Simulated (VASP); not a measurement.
# TiNi: cell size and functional, part 2 of 2

Which functional gives which lattice for TiNi? The starting structure is a measured crystal structure from the Crystallography Open Database. The first relaxation on each setting starts from this cell expanded by 3 % in volume.

VASP 6.6.1.

Results so far: PBEsol 13.24 Å³ an atom; LDA 12.84 Å³ an atom.

### 4. Relaxation with PBE

Level of this step: PBE, spin-polarised from a ferromagnetic start; plane waves and PAW (Ni, Ti_sv) (VASP).

PBE, the usual starting point, adds the gradient of the density. This run starts from the cell of an earlier relaxation, which isn't shown and hadn't converged.

File INCAR:

```
SYSTEM = TiNi
PREC = Accurate
ENCUT = 450
EDIFF = 1E-06
NELM = 100
ISMEAR = 1
SIGMA = 0.15
LREAL = .FALSE.
ALGO = Normal
GGA = PE
NBANDS = 33
ISPIN = 2
MAGMOM = 1 1 1 1
LASPH = .TRUE.
LMAXMIX = 4
LORBIT = 11
LWAVE = .FALSE.
LCHARG = .FALSE.
KPAR = 8
IBRION = 2
NSW = 50
ISIF = 3
EDIFFG = -0.006
```

File POSCAR:

```
TiNi
1.0
    2.9442788516      0.0000000000     -0.0822345113
    0.0000000000      4.0238185561      0.0000000000
   -0.7880290136      0.0000000000      4.6764792221
Ni Ti
2 2
Direct
    0.0597669924      0.7500000000      0.1721142362
    0.9402330076      0.2500000000      0.8278857638
    0.6049298110      0.2500000000      0.2828962498
    0.3950701890      0.7500000000      0.7171037502
```

File KPOINTS:

```
Automatic mesh
0
Gamma
12 10 8
0 0 0
```

Potentials, in the order of the species: Ni and Ti_sv (PBE family, release 64).

On the command line:

```
mpirun -np 8 vasp_std
```

Output:

```text
[banner, memory and clock lines left out]
running    8 mpi-ranks, on    1 nodes
[...]
[... a notice as in an earlier step ...]

 LDA part: xc-table for (Slater+PW92), standard interpolation
 POSCAR, INCAR and KPOINTS ok, starting setup
[...]
entering main loop
       N       E                     dE             d eps       ncg     rms          rms(c)
DAV:   1     0.418499159943E+03    0.41850E+03   -0.19137E+04 39888   0.162E+03
DAV:   2     0.158348999844E+02   -0.40266E+03   -0.38840E+03 39947   0.425E+02
DAV:   3    -0.285164511147E+02   -0.44351E+02   -0.42904E+02 61321   0.137E+02
DAV:   4    -0.321877497004E+02   -0.36713E+01   -0.36287E+01 54280   0.327E+01
[...]
DAV:  15    -0.282086579877E+02    0.16160E-04   -0.32289E-05 49854   0.447E-02    0.183E-02
DAV:  16    -0.282086559253E+02    0.20624E-05   -0.43217E-06 39818   0.169E-02    0.693E-03
DAV:  17    -0.282086555858E+02    0.33952E-06   -0.50805E-07 20914   0.662E-03
   1 F= -.28208656E+02 E0= -.28209915E+02  d E =-.282087E+02  mag=    -0.0000
[...]
7 F= -.28208917E+02 E0= -.28210110E+02  d E =-.124223E-03  mag=     0.0000
   8 F= -.28208918E+02 E0= -.28210114E+02  d E =-.124533E-03  mag=     0.0000
   9 F= -.28208934E+02 E0= -.28210129E+02  d E =-.159227E-04  mag=     0.0000
  10 F= -.28208976E+02 E0= -.28210171E+02  d E =-.579366E-04  mag=    -0.0000
  11 F= -.28209035E+02 E0= -.28210229E+02  d E =-.117230E-03  mag=     0.0000
  12 F= -.28209044E+02 E0= -.28210240E+02  d E =-.126336E-03  mag=     0.0000
  13 F= -.28209079E+02 E0= -.28210279E+02  d E =-.352371E-04  mag=     0.0000
  14 F= -.28209145E+02 E0= -.28210355E+02  d E =-.100471E-03  mag=    -0.0000
  15 F= -.28209193E+02 E0= -.28210426E+02  d E =-.149287E-03  mag=     0.0000
  16 F= -.28209180E+02 E0= -.28210412E+02  d E =0.135199E-04  mag=     0.0000
  17 F= -.28209192E+02 E0= -.28210424E+02  d E =0.122921E-05  mag=     0.0000
  18 F= -.28209195E+02 E0= -.28210427E+02  d E =-.174355E-05  mag=     0.0000
  19 F= -.28209195E+02 E0= -.28210427E+02  d E =-.151256E-05  mag=    -0.0000
  20 F= -.28209195E+02 E0= -.28210426E+02  d E =-.115025E-05  mag=     0.0000
  21 F= -.28209205E+02 E0= -.28210436E+02  d E =-.102396E-04  mag=    -0.0000
  22 F= -.28209206E+02 E0= -.28210437E+02  d E =-.114598E-04  mag=    -0.0000
[...]
reached required accuracy - stopping structural energy minimisation
```

Wall time 11 min (8 MPI ranks of AMD EPYC 9R45, shared host); peak memory 5.3 GiB.

Parts of OUTCAR (step 4):

```text
  Total       -0.0031474     -0.0065404     -0.0008222      0.0000000      0.0000000      0.0028729
  in kB       -0.0913300     -0.1897837     -0.0238592      0.0000000      0.0000000      0.0833653
  external PRESSURE =      -0.1016577 kB  Pullay stress =       0.0000000 kB

 POSITION                                       TOTAL-FORCE (eV/Angst)
 -----------------------------------------------------------------------------------
      0.04587      3.01206      0.79887         0.000410     -0.000000     -0.001449
      2.06854      1.00402      3.78948        -0.000410      0.000000      0.001449
      1.56636      1.00402      1.26564        -0.000058     -0.000000     -0.003723
      0.54805      3.01206      3.32271         0.000058      0.000000      0.003723
 -----------------------------------------------------------------------------------
    total drift:                               -0.000000      0.000000      0.000000

  FREE ENERGIE OF THE ION-ELECTRON SYSTEM (eV)
  ---------------------------------------------------
  free  energy   TOTEN  =       -28.2092059700 eV

  energy  without entropy=      -28.2128980568  energy(sigma->0) =      -28.21043667

 magnetization (x)
# of ion       s       p       d       tot
------------------------------------------
    1        0.000  -0.000  -0.000  -0.000
    2        0.000  -0.000  -0.000  -0.000
    3        0.000  -0.000   0.000   0.000
    4        0.000  -0.000   0.000   0.000
--------------------------------------------------
tot          0.000  -0.000  -0.000  -0.000

[... 2 parts as in an earlier step ...]

[... 2 further parts left out ...]
[key lines of the parts left out:]
E-fermi :   9.0998
```

With PBE the relaxed cell holds 13.804 Å³ an atom, +0.87 % against the measured cell, with a = 2.948 Å, b = 4.016 Å and c = 4.771 Å. That is +4.27 % from PBEsol.

### 5. Relaxation with PBEsol + D3(BJ)

D3 with Becke-Johnson damping keeps a finite attraction at short range. This run starts from the cell of an earlier relaxation, which isn't shown and hadn't converged.

INCAR: that of step 4 with these lines changed.

```diff
@@ -9,3 +9,4 @@
 ALGO = Normal
-GGA = PE
+GGA = PS
+IVDW = 12
 NBANDS = 33
```

File POSCAR:

```
TiNi
1.0
    2.8262689358      0.0000000000     -0.0377521092
    0.0000000000      3.9622292655      0.0000000000
   -0.6923666458      0.0000000000      4.5423080742
Ni Ti
2 2
Direct
    0.0477741109      0.7500000000      0.1724129195
    0.9522258891      0.2500000000      0.8275870805
    0.5974290154      0.2500000000      0.2869139714
    0.4025709846      0.7500000000      0.7130860286
```

KPOINTS is that of step 4.

On the command line:

```
mpirun -np 8 vasp_std
```

Output:

```text
[banner, memory and clock lines left out]
running    8 mpi-ranks, on    1 nodes
[...]
[... a notice as in an earlier step ...]

 [... a notice as in an earlier step ...]

 LDA part: xc-table for (Slater+PW92), standard interpolation
 POSCAR, INCAR and KPOINTS ok, starting setup
[...]
entering main loop
       N       E                     dE             d eps       ncg     rms          rms(c)
DAV:   1     0.416394465073E+03    0.41639E+03   -0.18967E+04 39952   0.165E+03
DAV:   2     0.132859508085E+02   -0.40311E+03   -0.38789E+03 40066   0.427E+02
DAV:   3    -0.313545000949E+02   -0.44640E+02   -0.43165E+02 60890   0.138E+02
DAV:   4    -0.349195683674E+02   -0.35651E+01   -0.35215E+01 53576   0.326E+01
[...]
DAV:  14    -0.305341772816E+02    0.12461E-03   -0.21856E-04 56013   0.139E-01    0.249E-02
DAV:  15    -0.305341769732E+02    0.30840E-06   -0.24452E-05 41719   0.389E-02    0.110E-02
DAV:  16    -0.305341766935E+02    0.27969E-06   -0.94802E-07 26113   0.994E-03
   1 F= -.32795150E+02 E0= -.32796292E+02  d E =-.327951E+02  mag=     0.0001
[... from here on, the cycles between the ionic steps are left out ...]
   2 F= -.32794989E+02 E0= -.32796106E+02  d E =0.160986E-03  mag=     0.0000
   3 F= -.32795173E+02 E0= -.32796309E+02  d E =-.238848E-04  mag=    -0.0000
   4 F= -.32795218E+02 E0= -.32796342E+02  d E =-.445300E-04  mag=    -0.0000
   5 F= -.32795225E+02 E0= -.32796339E+02  d E =-.513057E-04  mag=    -0.0000
   6 F= -.32795218E+02 E0= -.32796344E+02  d E =0.713878E-05  mag=    -0.0000
   7 F= -.32795225E+02 E0= -.32796347E+02  d E =-.420995E-06  mag=    -0.0000
   8 F= -.32795226E+02 E0= -.32796343E+02  d E =-.169341E-05  mag=    -0.0000
   9 F= -.32795226E+02 E0= -.32796340E+02  d E =-.918166E-06  mag=     0.0000
[...]
reached required accuracy - stopping structural energy minimisation
```

Wall time 4.3 min (8 MPI ranks); peak memory 5 GiB; 28 min of CPU time.

Parts of OUTCAR (step 5):

```text
 Edisp (eV)   -2.26218

 Edisp (eV)   -2.26252

  Total      -0.01670    -0.02186    -0.02054     0.00000     0.00000     0.00691
  in kB      -0.52732    -0.69047    -0.64888     0.00000     0.00000     0.21818
  external pressure =       -0.62 kB  Pullay stress =        0.00 kB

 POSITION                                       TOTAL-FORCE (eV/Angst)
 -----------------------------------------------------------------------------------
      0.01466      2.97151      0.78222         0.002911      0.000000      0.001269
      2.11441      0.99050      3.71893        -0.002911      0.000000     -0.001269
      1.48715      0.99050      1.27764        -0.000141     -0.000000     -0.003716
      0.64192      2.97151      3.22351         0.000141      0.000000      0.003716
 -----------------------------------------------------------------------------------
    total drift:                               -0.000000      0.000000      0.000000

  FREE ENERGIE OF THE ION-ELECTRON SYSTEM (eV)
  ---------------------------------------------------
  free  energy   TOTEN  =       -32.7952256900 eV

  energy  without entropy=      -32.7985696818  energy(sigma->0) =      -32.79634035

 magnetization (x)
# of ion       s       p       d       tot
------------------------------------------
    1        0.000   0.000   0.000   0.000
    2        0.000   0.000   0.000   0.000
    3        0.000  -0.000  -0.000   0.000
    4        0.000  -0.000  -0.000   0.000
--------------------------------------------------
tot          0.000   0.000   0.000   0.000

[... 2 parts as in an earlier step ...]

[... 2 further parts left out ...]
[key lines of the parts left out:]
E-fermi :  10.0238
```

With PBEsol + D3(BJ) the relaxed cell holds 12.682 Å³ an atom, -7.32 % against the measured cell, with a = 2.826 Å, b = 3.962 Å and c = 4.595 Å. That is -4.20 % from PBEsol.

### 6. All runs side by side

| level | volume (Å³/atom) | against the measured cell (%) | a (Å) | b (Å) | c (Å) | pressure left (GPa) | core minutes |
| --- | --- | --- | --- | --- | --- | --- | --- |
| PBEsol | 13.239 | -3.26 | 2.8995 | 3.9734 | 4.6843 | 0.05 | 192.0 |
| LDA | 12.84 | -6.17 | 2.8708 | 3.9155 | 4.6879 | -0.01 | 235.0 |
| PBE | 13.804 | 0.87 | 2.9479 | 4.0161 | 4.771 | -0.01 | 252.0 |
| PBEsol + D3(BJ) | 12.682 | -7.32 | 2.8257 | 3.962 | 4.5946 | -0.06 | 229.0 |

Core minutes are wall time times ranks, summed over the relaxations behind a row (those for a bulk modulus apart), on shared hosts.

### 7. Outcome

- volume, PBEsol: 13.24 Å³/atom
- volume, LDA: 12.84 Å³/atom
- volume, PBE: 13.80 Å³/atom
- volume, PBEsol + D3(BJ): 12.68 Å³/atom

In words: Across 4 levels the volume of TiNi spans 8.8 %, from 12.68 Å³ an atom (PBEsol + D3(BJ)) to 13.80 Å³ (PBE). Against the measured volume of the starting structure, PBE comes nearest (+0.9 %) and PBEsol + D3(BJ) lies farthest (-7.3 %). The measured cell holds zero-point expansion and, unless it was taken cold, thermal expansion, which the runs lack, so small differences decide nothing. Adding D3(BJ) to PBEsol changes the volume by -4.2 %. All runs keep the symmetry of the start, so they can't find a distortion of lower symmetry. Further runs on this material are not shown.

[Lines on the potential files, build, host, timing and source positions are cut from VASP's logs without a mark.]

[Logs are printed without paths, hosts, clocks, repeated set-up lines and the standing remarks that a program may print on its own settings, such as how far it seeks lower states.]

[Hosts, paths, dates, database ids (printed as entryN), source tags and the programs' standing remarks are cut or masked in the printed files.]
